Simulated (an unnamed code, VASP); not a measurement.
# SrWO4 in two plane-wave programs, part 2 of 2

Aim: how closely do two programs agree when they are given the same cell, functional and k mesh? The cell is taken from a series of runs on this material, whose earlier steps may have relaxed, scaled, displaced or heated it; both programs get it as it stands.

VASP 6.6.1 and the unnamed code.

So far: The starting structure; the unnamed code: single point, HSE06.

## 3. VASP: single point, HSE06

Level of this step: HSE06, no spin polarisation; plane waves and PAW (Sr_sv, W, O) (VASP).

The same cell, functional, mesh and smearing now go to VASP, with its own data sets.

Lines of VASP's logs that name or quote its potential files are left out.

The run reads the wave functions of an earlier VASP run, which isn't shown here.

INCAR reads:

```
SYSTEM = SrWO4
PREC = Accurate
ENCUT = 520
EDIFF = 1E-06
NELM = 100
ISMEAR = 0
SIGMA = 0.02
LREAL = .FALSE.
ALGO = Normal
LHFCALC = .TRUE.
AEXX = 0.25
GGA = PE
HFSCREEN = 0.208
LASPH = .TRUE.
NBANDS = 52
PRECFOCK = Fast
LORBIT = 11
LWAVE = .FALSE.
LCHARG = .FALSE.
KPAR = 8
NCORE = 2
ISIF = 2
```

POSCAR reads:

```
SrWO4
1.0
   -2.7201121709      2.7201121709      5.9699255756
    2.7201121709     -2.7201121709      5.9699255756
    2.7201121709      2.7201121709     -5.9699255756
Sr W O
2 2 8
Direct
    0.7500000000      0.2500000000      0.5000000000
    0.0000000000      0.0000000000      0.0000000000
    0.2500000000      0.7500000000      0.5000000000
    0.5000000000      0.5000000000      0.0000000000
    0.4422152079      0.8185124926      0.0951455201
    0.5685124926      0.9733669725      0.8762972846
    0.0970696879      0.6922152079      0.1237027154
    0.7233669725      0.3470696879      0.9048544799
    0.0266330275      0.9029303121      0.5951455201
    0.6529303121      0.5577847921      0.3762972846
    0.1814875074      0.2766330275      0.6237027154
    0.3077847921      0.4314875074      0.4048544799
```

KPOINTS reads:

```
Automatic mesh
0
Gamma
4 4 4
0 0 0
```

The projector-augmented-wave data sets are Sr_sv, W and O (PBE family, release 64).

Launch:

```sh
$ mpirun -np 16 vasp_std
```

Numbers of over 12 decimals in the logs are rounded to 6 here.

Log:

```text
[banner, memory and clock lines left out]
running   16 mpi-ranks, on    1 nodes
 distrk:  each k-point on    2 cores,    8 groups
 distr:  one band on    2 cores,    1 groups

 POSCAR found type information on POSCAR SrW O
 POSCAR found :  3 types and      12 ions
 LDA part: xc-table for (Slater+PW92), standard interpolation
 found WAVECAR, reading the header
 POSCAR, INCAR and KPOINTS ok, starting setup
 FFT: planning ... GRIDC
 FFT: planning ... GRID_SOFT
 FFT: planning ... GRID
 reading WAVECAR
 the WAVECAR file was read successfully
 initial charge from wavefunction
 entering main loop
       N       E                     dE             d eps       ncg     rms          rms(c)
DAV:   1    -0.121306621655E+03   -0.12131E+03   -0.31942E+00  1476   0.136E+01    0.187E+01
DAV:   2    -0.121231134324E+03    0.75487E-01   -0.26400E-01  1684   0.268E+00    0.957E+00
DAV:   3    -0.121239374083E+03   -0.82398E-02   -0.52140E-02  1944   0.100E+00    0.540E+00
DAV:   4    -0.121235452915E+03    0.39212E-02   -0.88146E-03  1696   0.556E-01    0.368E+00
DAV:   5    -0.121235191956E+03    0.26096E-03   -0.23237E-03  1684   0.255E-01    0.230E+00
DAV:   6    -0.121234830946E+03    0.36101E-03   -0.44932E-04  1908   0.118E-01    0.125E+00
DAV:   7    -0.121234776004E+03    0.54942E-04   -0.20136E-04  1824   0.583E-02    0.743E-01
DAV:   8    -0.121234753787E+03    0.22217E-04   -0.41282E-05  2192   0.322E-02    0.463E-01
DAV:   9    -0.121234750848E+03    0.29393E-05   -0.11095E-05  1760   0.176E-02    0.278E-01
DAV:  10    -0.121234750724E+03    0.12359E-06   -0.32075E-06  1552   0.898E-03
   1 F= -.12123475E+03 E0= -.12123475E+03  d E =-.176249E-20
```

OUTCAR, selected parts (step 3):

```text
ion  position               nearest neighbor table
   1  0.750  0.250  0.500-   8 2.58  11 2.58   5 2.58  10 2.58  12 2.62   7 2.62   9 2.62   6 2.62
                             3 3.85   3 3.85   3 3.85   3 3.85   4 4.04   4 4.04   2 4.04   2 4.04
   2  0.000  0.000  0.000-   9 2.58   6 2.58  12 2.58   7 2.58   5 2.62  10 2.62   8 2.62  11 2.62
                             4 3.85   4 3.85   4 3.85   4 3.85   1 4.04   1 4.04   3 4.04   3 4.04
   3  0.250  0.750  0.500-   7 1.79  12 1.79   9 1.79   6 1.79   1 3.85   1 3.85   1 3.85   1 3.85
                             2 4.04   2 4.04   2 4.04   2 4.04
   4  0.500  0.500  0.000-  10 1.79   5 1.79   8 1.79  11 1.79   2 3.85   2 3.85   2 3.85   2 3.85
                             1 4.04   1 4.04   1 4.04   1 4.04
   5  0.442  0.819  0.095-   4 1.79   1 2.58   2 2.62
   6  0.569  0.973  0.876-   3 1.79   2 2.58   1 2.62
   7  0.097  0.692  0.124-   3 1.79   2 2.58   1 2.62
   8  0.723  0.347  0.905-   4 1.79   1 2.58   2 2.62
   9  0.027  0.903  0.595-   3 1.79   2 2.58   1 2.62
  10  0.653  0.558  0.376-   4 1.79   1 2.58   2 2.62
  11  0.181  0.277  0.624-   4 1.79   1 2.58   2 2.62
  12  0.308  0.431  0.405-   3 1.79   2 2.58   1 2.62

  LATTYP: Found a body centered tetragonal cell.
 ALAT       =     5.4402243418
 C/A-ratio  =     2.1947350699

 Subroutine GETGRP returns: Found  8 space group operations
 (whereof  4 operations were pure point group operations)

The static configuration has the point symmetry S_4 .
 The point group associated with its full space group is C_4h.

 Found     14 irreducible k-points:

   k-points           NKPTS =     14   k-points in BZ     NKDIM =     64   number of bands    NBANDS=     52

   dimension x,y,z NGX =    54 NGY =   54 NGZ =   54
   dimension x,y,z NGXF=   108 NGYF=  108 NGZF=  108

   ENCUT  =  520.0 eV  38.22 Ry    6.18 a.u.  13.20 13.20 13.20*2*pi/ulx,y,z

   NELECT =      80.0000    total number of electrons

 k-points in reciprocal lattice and weights: Automatic mesh
   0.00000000  0.00000000  0.00000000       0.016
   0.25000000 -0.00000000  0.00000000       0.125
   0.50000000 -0.00000000  0.00000000       0.062
   0.25000000  0.25000000  0.00000000       0.125
   0.50000000  0.25000000  0.00000000       0.125
   0.50000000 -0.25000000 -0.25000000       0.125
  -0.25000000  0.25000000  0.00000000       0.062
   0.50000000  0.50000000  0.00000000       0.031
   0.25000000  0.25000000  0.25000000       0.031
[...]
-0.25000000 -0.25000000  0.25000000       0.031
   0.50000000  0.50000000  0.50000000       0.016

  exchange ACFDT corr.  =         0.00000000  see jH, gK, PRB 81, 115126

 average (electrostatic) potential at core
       1 -32.6212       2 -32.6212       3 -40.6381       4 -40.6381       5 -66.5622
       6 -66.5622       7 -66.5622       8 -66.5622       9 -66.5622      10 -66.5622
      11 -66.5622      12 -66.5622

 E-fermi :  -0.3067

 k-point     1 :       0.0000    0.0000    0.0000
  band No.  band energies     occupation
    ...
     36      -1.3058      2.00000
     37      -1.2147      2.00000
     38      -0.7210      2.00000
     39      -0.4329      2.00000
     40      -0.4329      2.00000
     41       5.4568      0.00000
     42       5.8170      0.00000
     43       6.0912      0.00000
     44       6.1498      0.00000
     45       6.8795      0.00000
    ...

 k-point     2 :       0.2500   -0.0000    0.0000
  band No.  band energies     occupation
    ...
     36      -1.1518      2.00000
     37      -1.0941      2.00000
     38      -0.7604      2.00000
     39      -0.5913      2.00000
     40      -0.5370      2.00000
     41       5.6053      0.00000
     42       5.8689      0.00000
     43       6.0037      0.00000
     44       6.1701      0.00000
     45       7.3083      0.00000
    ...

 k-point     3 :       0.5000   -0.0000    0.0000
  band No.  band energies     occupation
    ...
     36      -0.9894      2.00000
     37      -0.9526      2.00000
     38      -0.9178      2.00000
     39      -0.6787      2.00000
     40      -0.6163      2.00000
     41       5.7929      0.00000
     42       5.9037      0.00000
     43       5.9545      0.00000
     44       6.1267      0.00000
     45       7.3255      0.00000
    ...

  Total       -0.6316501     -0.6316501     -0.3081488     -0.0000003     -0.0000000      0.0000000
  in kB       -5.7277571     -5.7277571     -2.7942711     -0.0000029     -0.0000000      0.0000000
  external PRESSURE =      -4.7499284 kB  Pullay stress =       0.0000000 kB

  energy-cutoff  :      520.00
  volume of cell :      176.69
      direct lattice vectors                 reciprocal lattice vectors
    -2.720112171  2.720112171  5.969925576     0.000000000  0.183815949  0.083753138
     2.720112171 -2.720112171  5.969925576     0.183815949  0.000000000  0.083753138
     2.720112171  2.720112171 -5.969925576     0.183815949  0.183815949  0.000000000

 POSITION                                       TOTAL-FORCE (eV/Angst)
 -----------------------------------------------------------------------------------
      0.00000      2.72011      2.98496        -0.000000      0.000000      0.000000
      0.00000      0.00000      0.00000        -0.000000      0.000000     -0.000000
      2.72011      0.00000      2.98496        -0.000000      0.000000     -0.000000
      0.00000      0.00000      5.96993        -0.000000      0.000000     -0.000000
      1.28238     -0.76476      6.95844        -0.252177      0.146198     -0.197591
      3.48488      1.28238      3.97348        -0.146198     -0.252177     -0.197591
      1.95535     -1.28238      3.97348         0.146198      0.252177     -0.197591
      1.43773      3.48488      0.98851         0.252177     -0.146198     -0.197591
      4.00249     -0.76476      1.99645        -0.252177      0.146198      0.197591
      0.76476      1.28238      4.98141        -0.146198     -0.252177      0.197591
      1.95535      1.43773     -0.98851         0.146198      0.252177      0.197591
      1.43773      0.76476      1.99645         0.252177     -0.146198      0.197591
 -----------------------------------------------------------------------------------
    total drift:                               -0.000000      0.000000      0.000000

  FREE ENERGIE OF THE ION-ELECTRON SYSTEM (eV)
  ---------------------------------------------------
  free  energy   TOTEN  =      -121.2347507241 eV

  energy  without entropy=     -121.2347507241  energy(sigma->0) =     -121.23475072

 total charge
# of ion       s       p       d       tot
------------------------------------------
    1        1.997   5.845   0.155   7.997
    2        1.997   5.845   0.155   7.997
    3        0.938   1.030   4.732   6.701
    4        0.938   1.030   4.732   6.701
    5        1.579   3.493   0.000   5.072
    6        1.579   3.493   0.000   5.072
    7        1.579   3.493   0.000   5.072
    8        1.579   3.493   0.000   5.072
    9        1.579   3.493   0.000   5.072
   10        1.579   3.493   0.000   5.072
   11        1.579   3.493   0.000   5.072
   12        1.579   3.493   0.000   5.072
--------------------------------------------------
tot         18.502  41.695   9.776  69.973

[... 3 further parts left out ...]
```

The run ends at a pressure of -0.47 GPa, with forces up to 0.35 eV/Å.

## 4. Comparison

Known differences besides the potentials themselves: exact exchange at q = 0 is treated differently, which shows on coarse meshes; VASP keeps PBE cores, the unnamed code makes them for the functional; the data sets hold 96 valence electrons in the unnamed code (on its default PAW (the set named soft_2) files) and 80 in VASP; the cutoff is 420 eV in the unnamed code and 520 eV in VASP; VASP takes a coarser grid for exact exchange (PRECFOCK = Fast). Total energies have different zeros and are not compared.

Both answers:

```csv
quantity,unnamed code,VASP,difference
gap on the k mesh (eV),6.019,5.890,+0.130
```

A gap on the mesh is an upper bound, since the band edges may lie between its points; neither run holds spin-orbit coupling, which can move the band edges of a compound of W.

## 5. Results

```json
{
  "difference in gap on the k mesh (single point, HSE06)": "0.13 eV"
}
```

**Reading.** The difference in gap on the k mesh is 0.13 eV (single point, HSE06), beyond the 0.08 eV picked in this series as the mark of a large difference. The data sets hold unlike numbers of valence electrons (96 in the unnamed code and 80 in VASP), so part of the differences may come from the potentials. What causes the difference of the single point, HSE06 pair stays open here. Such differences can come from data sets, numerical settings and the points named under the comparisons, not from the functional's error against experiment.

[Lines on the potential files, build, host, timing and source positions are cut from VASP's logs without a mark.]

[Logs are printed without paths, hosts, clocks, repeated set-up lines and the standing remarks that a program may print on its own settings, such as how far it seeks lower states.]

[Hosts, paths, dates, database ids (printed as entryN), source tags and the programs' standing remarks are cut or masked in the printed files.]

[VASP runs that did not converge can be left out without a line of their own.]
